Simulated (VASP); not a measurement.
# CoIr (P-6m2) in VASP: notebook

CoIr is run at these levels: PBEsol; tasks: single point.

Program: VASP 6.6.1. These are calculated values, not measurements. Logs are shortened: lines on timing, memory, paths and dates and some standing lists are left out, and cuts for length are marked.

## Step 1: The cell of the first run

It takes space group P-6m2 (No. 187, hexagonal). The conventional cell has a = 2.675 Å, b = 2.675 Å, c = 4.103 Å, α = 90.00°, β = 90.00°, γ = 120.00°. Co (site symmetry -6m2) has 6 Ir at 2.57 Å and 6 Co at 2.67 Å within 3.4 Å. Within 3.4 Å of Ir (site symmetry -6m2) lie 6 Co at 2.57 Å and 6 Ir at 2.67 Å.

## Step 2: Single point, PBEsol, collinear spin, ferromagnetic start

The input, INCAR:

```
SYSTEM = CoIr
  PREC = Accurate
  ENCUT = 520
  EDIFF = 1E-6
  ISMEAR = -1
  SIGMA = 0.05
  LREAL = .FALSE.
  LASPH = .TRUE.
  NELM = 150
  ALGO = Normal
  ISIF = 2
  LWAVE = .FALSE.
  LCHARG = .TRUE.
  ISPIN = 2
  MAGMOM = 1.99 0.47
  LORBIT = 11
  NUPDOWN = 2.2
  LMAXMIX = 4
  GGA = PS
  LELF = .TRUE.
  LVHAR = .TRUE.
  NBANDS = 20
```

The input, KPOINTS:

```
regular mesh
0
G
  13 13 7
  0 0 0
```

The input, POSCAR:

```
CoIr
1.0
    2.6746400000      0.0000000000      0.0000000000
   -1.3373200000      2.3163060000      0.0000000000
    0.0000000000      0.0000000000      4.1025210000
Co Ir
1 1
Direct
    0.0000000000      0.0000000000      0.0000000000
    0.6666666667      0.3333333333      0.5000000000
```

Potentials or basis: VASP PAW PBE potentials, release 64 (Co, Ir).

The run is started by

```
$ cat potpaw_PBE.64/Co/POTCAR potpaw_PBE.64/Ir/POTCAR > POTCAR
$ mpirun -np 1 vasp_std > vasp.out
```

OUTCAR:

```text
SYSTEM = CoIr
   PREC = Accurate
   ENCUT = 520
   EDIFF = 1E-6
   ISMEAR = -1
   LREAL = .FALSE.
   LASPH = .TRUE.
   NELM = 150
   ISIF = 2
   ISPIN = 2
   LORBIT = 11
   NUPDOWN = 2.2
   GGA = PS

 ion  position               nearest neighbor table
   1  0.000  0.000  0.000-   2 2.57   2 2.57   2 2.57   2 2.57   2 2.57   2 2.57
   2  0.667  0.333  0.500-   1 2.57   1 2.57   1 2.57   1 2.57   1 2.57   1 2.57

  LATTYP: Found a hexagonal cell.
 ALAT       =     2.6746400000
 C/A-ratio  =     1.5338591362

  Lattice vectors:

 A1 = (   2.6746400000,   0.0000000000,   0.0000000000)
 A2 = (  -1.3373200000,   2.3163060000,   0.0000000000)
 A3 = (   0.0000000000,   0.0000000000,   4.1025210000)

Analysis of symmetry for initial positions (statically):
=====================================================================
 Subroutine PRICEL returns:
 Original cell was already a primitive cell.

 Routine SETGRP: Setting up the symmetry group for a
 hexagonal supercell.

 Subroutine GETGRP returns: Found 12 space group operations
 (whereof 12 operations were pure point group operations)
 out of a pool of 24 trial point group operations.

The static configuration has the point symmetry D_3h.

Analysis of symmetry for dynamics (positions and initial velocities):
=====================================================================
 Subroutine PRICEL returns:
 Original cell was already a primitive cell.

 Routine SETGRP: Setting up the symmetry group for a
 hexagonal supercell.

 Subroutine GETGRP returns: Found 12 space group operations
 (whereof 12 operations were pure point group operations)
 out of a pool of 24 trial point group operations.

The dynamic configuration has the point symmetry D_3h.

Analysis of structural, dynamic, and magnetic symmetry:
=====================================================================
 Subroutine PRICEL returns:
 Original cell was already a primitive cell.

 Routine SETGRP: Setting up the symmetry group for a
 hexagonal supercell.

 Subroutine GETGRP returns: Found 12 space group operations
 (whereof 12 operations were pure point group operations)
 out of a pool of 24 trial point group operations.

The overall configuration has the point symmetry D_3h.

 Subroutine INISYM returns: Found 12 space group operations
 (whereof 12 operations are pure point group operations),
 and found     1 'primitive' translations

----------------------------------------------------------------------------------------

                                     Primitive cell

  volume of cell :      25.4163

  direct lattice vectors                    reciprocal lattice vectors
     2.674640000  0.000000000  0.000000000     0.373882093  0.215860944  0.000000000
    -1.337320000  2.316306000  0.000000000     0.000000000  0.431721888  0.000000000
     0.000000000  0.000000000  4.102521000     0.000000000  0.000000000  0.243752561

  length of vectors
     2.674640000  2.674639839  4.102521000     0.431721862  0.431721888  0.243752561

  position of ions in fractional coordinates (direct lattice)
     0.000000000  0.000000000  0.000000000
     0.666666667  0.333333333  0.500000000

  ion indices of the primitive-cell ions
   primitive index   ion index
                 1           1
                 2           2

----------------------------------------------------------------------------------------

 KPOINTS: regular mesh

Automatic generation of k-mesh.
 Grid dimensions read from file:
 generate k-points for:   13   13    7

 Generating k-lattice:

  Cartesian coordinates                     Fractional coordinates (reciprocal lattice)
     0.028760161  0.016604688  0.000000000     0.076923077  0.000000000  0.000000000
     0.000000000  0.033209376  0.000000000     0.000000000  0.076923077  0.000000000
     0.000000000  0.000000000  0.034821794     0.000000000  0.000000000  0.142857143

  Length of vectors
     0.033209374  0.033209376  0.034821794

  Shift w.r.t. Gamma in fractional coordinates (k-lattice)
     0.000000000  0.000000000  0.000000000

 Subroutine IBZKPT returns following result:
 ===========================================

 Found     84 irreducible k-points:

 Following reciprocal coordinates:
            Coordinates               Weight
  0.000000  0.000000  0.000000      1.000000
  0.076923  0.000000  0.000000      6.000000
  0.153846  0.000000  0.000000      6.000000
  0.230769  0.000000  0.000000      6.000000
  0.307692  0.000000  0.000000      6.000000
  0.384615  0.000000  0.000000      6.000000
[... 16 lines left out ...]
  0.076923  0.000000  0.142857     12.000000
  0.153846  0.000000  0.142857     12.000000
 [... further k-points ...]
   k-points           NKPTS =     84   k-points in BZ     NKDIM =     84   number of bands    NBANDS=     20
   number of dos      NEDOS =    301   number of ions     NIONS =      2
   total plane-waves  NPLWV =  12800
   dimension x,y,z NGX =    20 NGY =   20 NGZ =   32
   dimension x,y,z NGXF=    40 NGYF=   40 NGZF=   64
   ions per type =               1   1
   NGX,Y,Z   is equivalent  to a cutoff of  12.43, 12.43, 12.97 a.u.
   NGXF,Y,Z  is equivalent  to a cutoff of  24.86, 24.86, 25.93 a.u.
 SYSTEM =  CoIr
   PREC   = accura    normal or accurate (medium, high low for compatibility)
   ISTART =      0    job   : 0-new  1-cont  2-samecut
   ICHARG =      2    charge: 1-file 2-atom 10-const
   ISPIN  =      2    spin polarized calculation?
   LNONCOLLINEAR =      F non collinear calculations
   LSORBIT =      F    spin-orbit coupling
   LASPH  =      T    aspherical Exc in radial PAW
   ENCUT  =  520.0 eV  38.22 Ry    6.18 a.u.   4.97  4.97  7.63*2*pi/ulx,y,z
   NELM   =    150;   NELMIN=  2; NELMDL= -5     # of ELM steps
   EDIFF  = 0.1E-05   stopping-criterion for ELM
   LREAL  =      F    real-space projection
   EDIFFG = 0.1E-04   stopping-criterion for IOM
   NSW    =      0    number of steps for IOM
   IBRION =     -1    ionic relax: 0-MD 1-quasi-New 2-CG
   NFREE  =      0    steps in history (QN), initial steepest desc. (CG)
   ISIF   =      2    stress and relaxation
   ISYM   =      2    0-nonsym 1-usesym 2-fastsym
   POTIM  = 0.5000    time-step for ionic-motion
   TEBEG  =    0.0;   TEEND  =   0.0 temperature during run
   PSTRESS=    0.0 pullay stress
   NELECT =      18.0000    total number of electrons
   NUPDOWN=       2.2000    fix difference up-down
   EMIN   =  10.00;   EMAX   =-10.00  energy-range for DOS
   EFERMI =   0.00;   METHOD = LEGACY
   ISMEAR =    -1;   SIGMA  =   0.05  broadening in eV -4-tet -1-fermi 0-gaus
   EFERMI_NEDOS =   21; number of points for ismear=-14 and -15
   IALGO  =     38    algorithm
   IMIX   =      4    mixing-type and parameters
     AMIX     =   0.40;   BMIX     =  1.00
     AMIX_MAG =   1.60;   BMIX_MAG =  1.00
  volume/ion in A,a.u.               =      12.71        85.76
  Fermi-wavevector in a.u.,A,eV,Ry     =   1.459245  2.757574 28.972203  2.129397
  Thomas-Fermi vector in A             =   2.575835
   LORBIT       =     11    0 simple, 1 ext, 2 COOP (PROOUT), +10 PAW based schemes
   GGA     = PS    functional components
   LHFCALC =     F    Hartree Fock is set to
   AEXX    =    0.0000 exact exchange contribution
   IVDW    =     0    specifies the selected vdW correction
   LEPSILON=     F    determine dielectric tensor
   LRPA    =     F    only Hartree local field effects (RPA)
 spin polarized calculation
  energy-cutoff  :      520.00
  volume of cell :       25.42
 maximum number of plane-waves:       707
 NGX is ok and might be reduce to    20
   NGX =  9   NGY =  9   NGZ = 15

 number of electron      18.0000009 magnetization       2.1999689

 Free energy of the ion-electron system (eV)
  ---------------------------------------------------
  ext. energy  EPLUGINS =         0.00000000
  ---------------------------------------------------
  free energy    TOTEN  =       -17.46867995 eV

  energy without entropy =      -17.44858470  energy(sigma->0) =      -17.45863233

 E-fermi :   9.7606     XC(G=0): -13.7536

 val. band max:        9.9291658090   @ k =   0.3077   0.3077   0.4286
 cond. band min:       9.8255711182   @ k =   0.3077   0.1538   0.2857
 fundamental gap:     -0.1035946908
 Fermi energy:         9.9332402809

 spin component 1

 k-point     1 :       0.0000    0.0000    0.0000
  band No.  band energies     occupation
      1      -0.3590      1.00000
      2       3.1460      1.00000
      3       6.4458      1.00000
      4       6.4458      1.00000
      5       7.0871      1.00000
      6       7.3306      1.00000
[... 12 lines left out ...]
     19      33.5400      0.00000
     20      33.5400      0.00000

 k-point     2 :       0.0769    0.0000    0.0000
  band No.  band energies     occupation
      1      -0.1279      1.00000
      2       3.2975      1.00000
      3       6.1911      1.00000
      4       6.6384      1.00000
      5       7.2177      1.00000
      6       7.3139      1.00000
[... 12 lines left out ...]
     19      32.2825      0.00000
     20      34.3469      0.00000

 k-point     3 :       0.1538    0.0000    0.0000
  band No.  band energies     occupation
      1       0.5243      1.00000
      2       3.6902      1.00000
      3       5.7361      1.00000
      4       6.7301      1.00000
      5       7.1485      1.00000
      6       7.1648      1.00000
[... 12 lines left out ...]
     19      32.1449      0.00000
     20      35.0224      0.00000

 k-point     4 :       0.2308    0.0000    0.0000
  band No.  band energies     occupation
      1       1.4542      1.00000
      2       4.0307      1.00000
      3       5.5410      1.00000
      4       5.7826      1.00000
      5       6.9109      1.00000
      6       7.0553      1.00000
[... 429 lines left out ...]
 k-point    23 :       0.0769    0.0000    0.1429
  band No.  band energies     occupation
      1       0.0661      1.00000
      2       3.3522      1.00000
      3       6.1335      1.00000
      4       6.5055      1.00000
      5       7.0226      1.00000
      6       7.1238      1.00000
[... 12 lines left out ...]
     19      33.3804      0.00000
     20      33.9064      0.00000

 k-point    24 :       0.1538    0.0000    0.1429
  band No.  band energies     occupation
      1       0.7142      1.00000
      2       3.7498      1.00000
      3       5.7217      1.00000
      4       6.5022      1.00000
      5       6.8662      1.00000
      6       7.0190      1.00000
[... 12 lines left out ...]
     19      33.6795      0.00000
     20      34.2766      0.00000

 [... further k-points ...]

 spin component 2

 k-point     1 :       0.0000    0.0000    0.0000
  band No.  band energies     occupation
      1      -0.2472      1.00000
      2       3.4771      1.00000
      3       6.7627      1.00000
      4       6.7627      1.00000
      5       8.5701      1.00000
      6       8.6881      1.00000
[... 12 lines left out ...]
     19      33.9254      0.00000
     20      33.9254      0.00000

 k-point     2 :       0.0769    0.0000    0.0000
  band No.  band energies     occupation
      1      -0.0158      1.00000
      2       3.6350      1.00000
      3       6.5495      1.00000
      4       6.9666      1.00000
      5       8.3261      1.00000
      6       8.5809      1.00000
[... 12 lines left out ...]
     19      32.4150      0.00000
     20      34.5327      0.00000

 k-point     3 :       0.1538    0.0000    0.0000
  band No.  band energies     occupation
      1       0.6388      1.00000
      2       4.0488      1.00000
      3       6.1089      1.00000
      4       7.2760      1.00000
      5       7.5601      1.00000
      6       8.3129      1.00000
[... 12 lines left out ...]
     19      32.3040      0.00000
     20      35.2169      0.00000

 k-point     4 :       0.2308    0.0000    0.0000
  band No.  band energies     occupation
      1       1.5801      1.00000
      2       4.4078      1.00000
      3       5.9524      1.00000
      4       6.2228      1.00000
      5       7.9839      1.00000
      6       8.4817      1.00000
[... 429 lines left out ...]
 k-point    23 :       0.0769    0.0000    0.1429
  band No.  band energies     occupation
      1       0.1785      1.00000
      2       3.6728      1.00000
      3       6.5140      1.00000
      4       6.9076      1.00000
      5       8.0973      1.00000
      6       8.4586      1.00000
[... 12 lines left out ...]
     19      33.6375      0.00000
     20      33.9819      0.00000

 k-point    24 :       0.1538    0.0000    0.1429
  band No.  band energies     occupation
      1       0.8299      1.00000
      2       4.0865      1.00000
      3       6.0971      1.00000
      4       7.0725      1.00000
      5       7.4644      1.00000
      6       8.4270      1.00000
[... 12 lines left out ...]
     19      33.8151      0.00000
     20      34.5027      0.00000

 [... further k-points ...]
[... 5 lines left out ...]
  --------------------------------------------------------------------------------------
  -------------------------------------------------------------------------------------
  Total       -0.7779090     -0.7779088      0.2822789     -0.0000000     -0.0000000      0.0000000
  in kB      -49.0373824    -49.0373745     17.7941385     -0.0000000     -0.0000000      0.0000000
  external PRESSURE =     -26.7602061 kB  Pullay stress =       0.0000000 kB

 VOLUME and BASIS-vectors are now :
 -----------------------------------------------------------------------------
  energy-cutoff  :      520.00
  volume of cell :       25.42
      direct lattice vectors                 reciprocal lattice vectors
     2.674640000  0.000000000  0.000000000     0.373882093  0.215860944  0.000000000
    -1.337320000  2.316306000  0.000000000     0.000000000  0.431721888  0.000000000
     0.000000000  0.000000000  4.102521000     0.000000000  0.000000000  0.243752561

 POSITION                                       TOTAL-FORCE (eV/Angst)
 -----------------------------------------------------------------------------------
      0.00000      0.00000      0.00000        -0.000000     -0.000000      0.000000
      1.33732      0.77210      2.05126         0.000000      0.000000      0.000000
 -----------------------------------------------------------------------------------
    total drift:                               -0.000000      0.000001      0.000000

  FREE ENERGIE OF THE ION-ELECTRON SYSTEM (eV)
  ---------------------------------------------------
  free  energy   TOTEN  =       -17.4686799528 eV

  energy  without entropy=      -17.4485847003  energy(sigma->0) =      -17.45863233

 total charge

# of ion       s       p       d       tot
------------------------------------------
    1        0.447   0.510   7.236   8.193
    2        0.718   0.749   7.006   8.473
--------------------------------------------------
tot          1.164   1.260  14.242  16.666

 magnetization (x)

# of ion       s       p       d       tot
------------------------------------------
    1       -0.003  -0.014   1.790   1.772
    2       -0.001  -0.026   0.457   0.430
--------------------------------------------------
tot         -0.004  -0.040   2.247   2.203
```

Run time: 44 s. Hardware: 1 thread of AMD EPYC 9R14 (Zen 4), shared host; peak memory 0.17 GiB.

Results:

```yaml
Free_energy: -17.4687 eV
Pressure: -2.7 GPa
Net_moment: 2.20 μB per cell
Site_moments: Co +1.77; Ir +0.43 μB
Valence_electrons_inside_the_program's_atomic_spheres: Co 8.19; Ir 8.47
```

Caveat: the PAW data sets were made with another functional, which shifts forces and pressure a little; spin-orbit coupling is left out, which moves the levels of the heavy elements; the total moment is fixed, so each spin has its own Fermi level.

## Step 3: Single point, PBEsol, collinear spin, ferromagnetic start

The input, INCAR:

```
PREC = Accurate
ENCUT = 520
EDIFF = 1E-7
ISMEAR = -1
SIGMA = 0.05
LREAL = False
LASPH = True
NELM = 150
ALGO = Normal
ISIF = 2
LWAVE = False
LCHARG = True
ISPIN = 2
MAGMOM = 2.36 0.9
LORBIT = 11
NUPDOWN = 3.0
LMAXMIX = 4
GGA = PS
LELF = True
LVHAR = True
NBANDS = 20
```

The input, KPOINTS:

```
Automatic mesh
0
Gamma
  13 13 7
```

POSCAR is that of step 2.

Potentials or basis: VASP PAW PBE potentials, release 64 (Co, Ir).

The run is started by

```
$ cat potpaw_PBE.64/Co/POTCAR potpaw_PBE.64/Ir/POTCAR > POTCAR
$ mpirun -np 1 vasp_std > vasp.out
```

Run time: 46 s. Hardware: 1 thread of AMD EPYC 9R14 (Zen 4), shared host; peak memory 0.17 GiB.

The run converged. Its results:

| Quantity | Value |
| --- | --- |
| Free energy | -17.2551 eV |
| Pressure | 3.7 GPa |
| Net moment | 3.00 μB per cell |
| Site moments | Co +2.10; Ir +0.88 μB |
| Valence electrons inside the program's atomic spheres | Co 8.17; Ir 8.50 |

Stress tensor (GPa, compression positive):
```
1.32 0.00 0.00
0.00 1.32 0.00
0.00 0.00 8.61
```

Caveat: the PAW data sets were made with another functional, which shifts forces and pressure a little; spin-orbit coupling is left out, which moves the levels of the heavy elements; the total moment is fixed, so each spin has its own Fermi level.
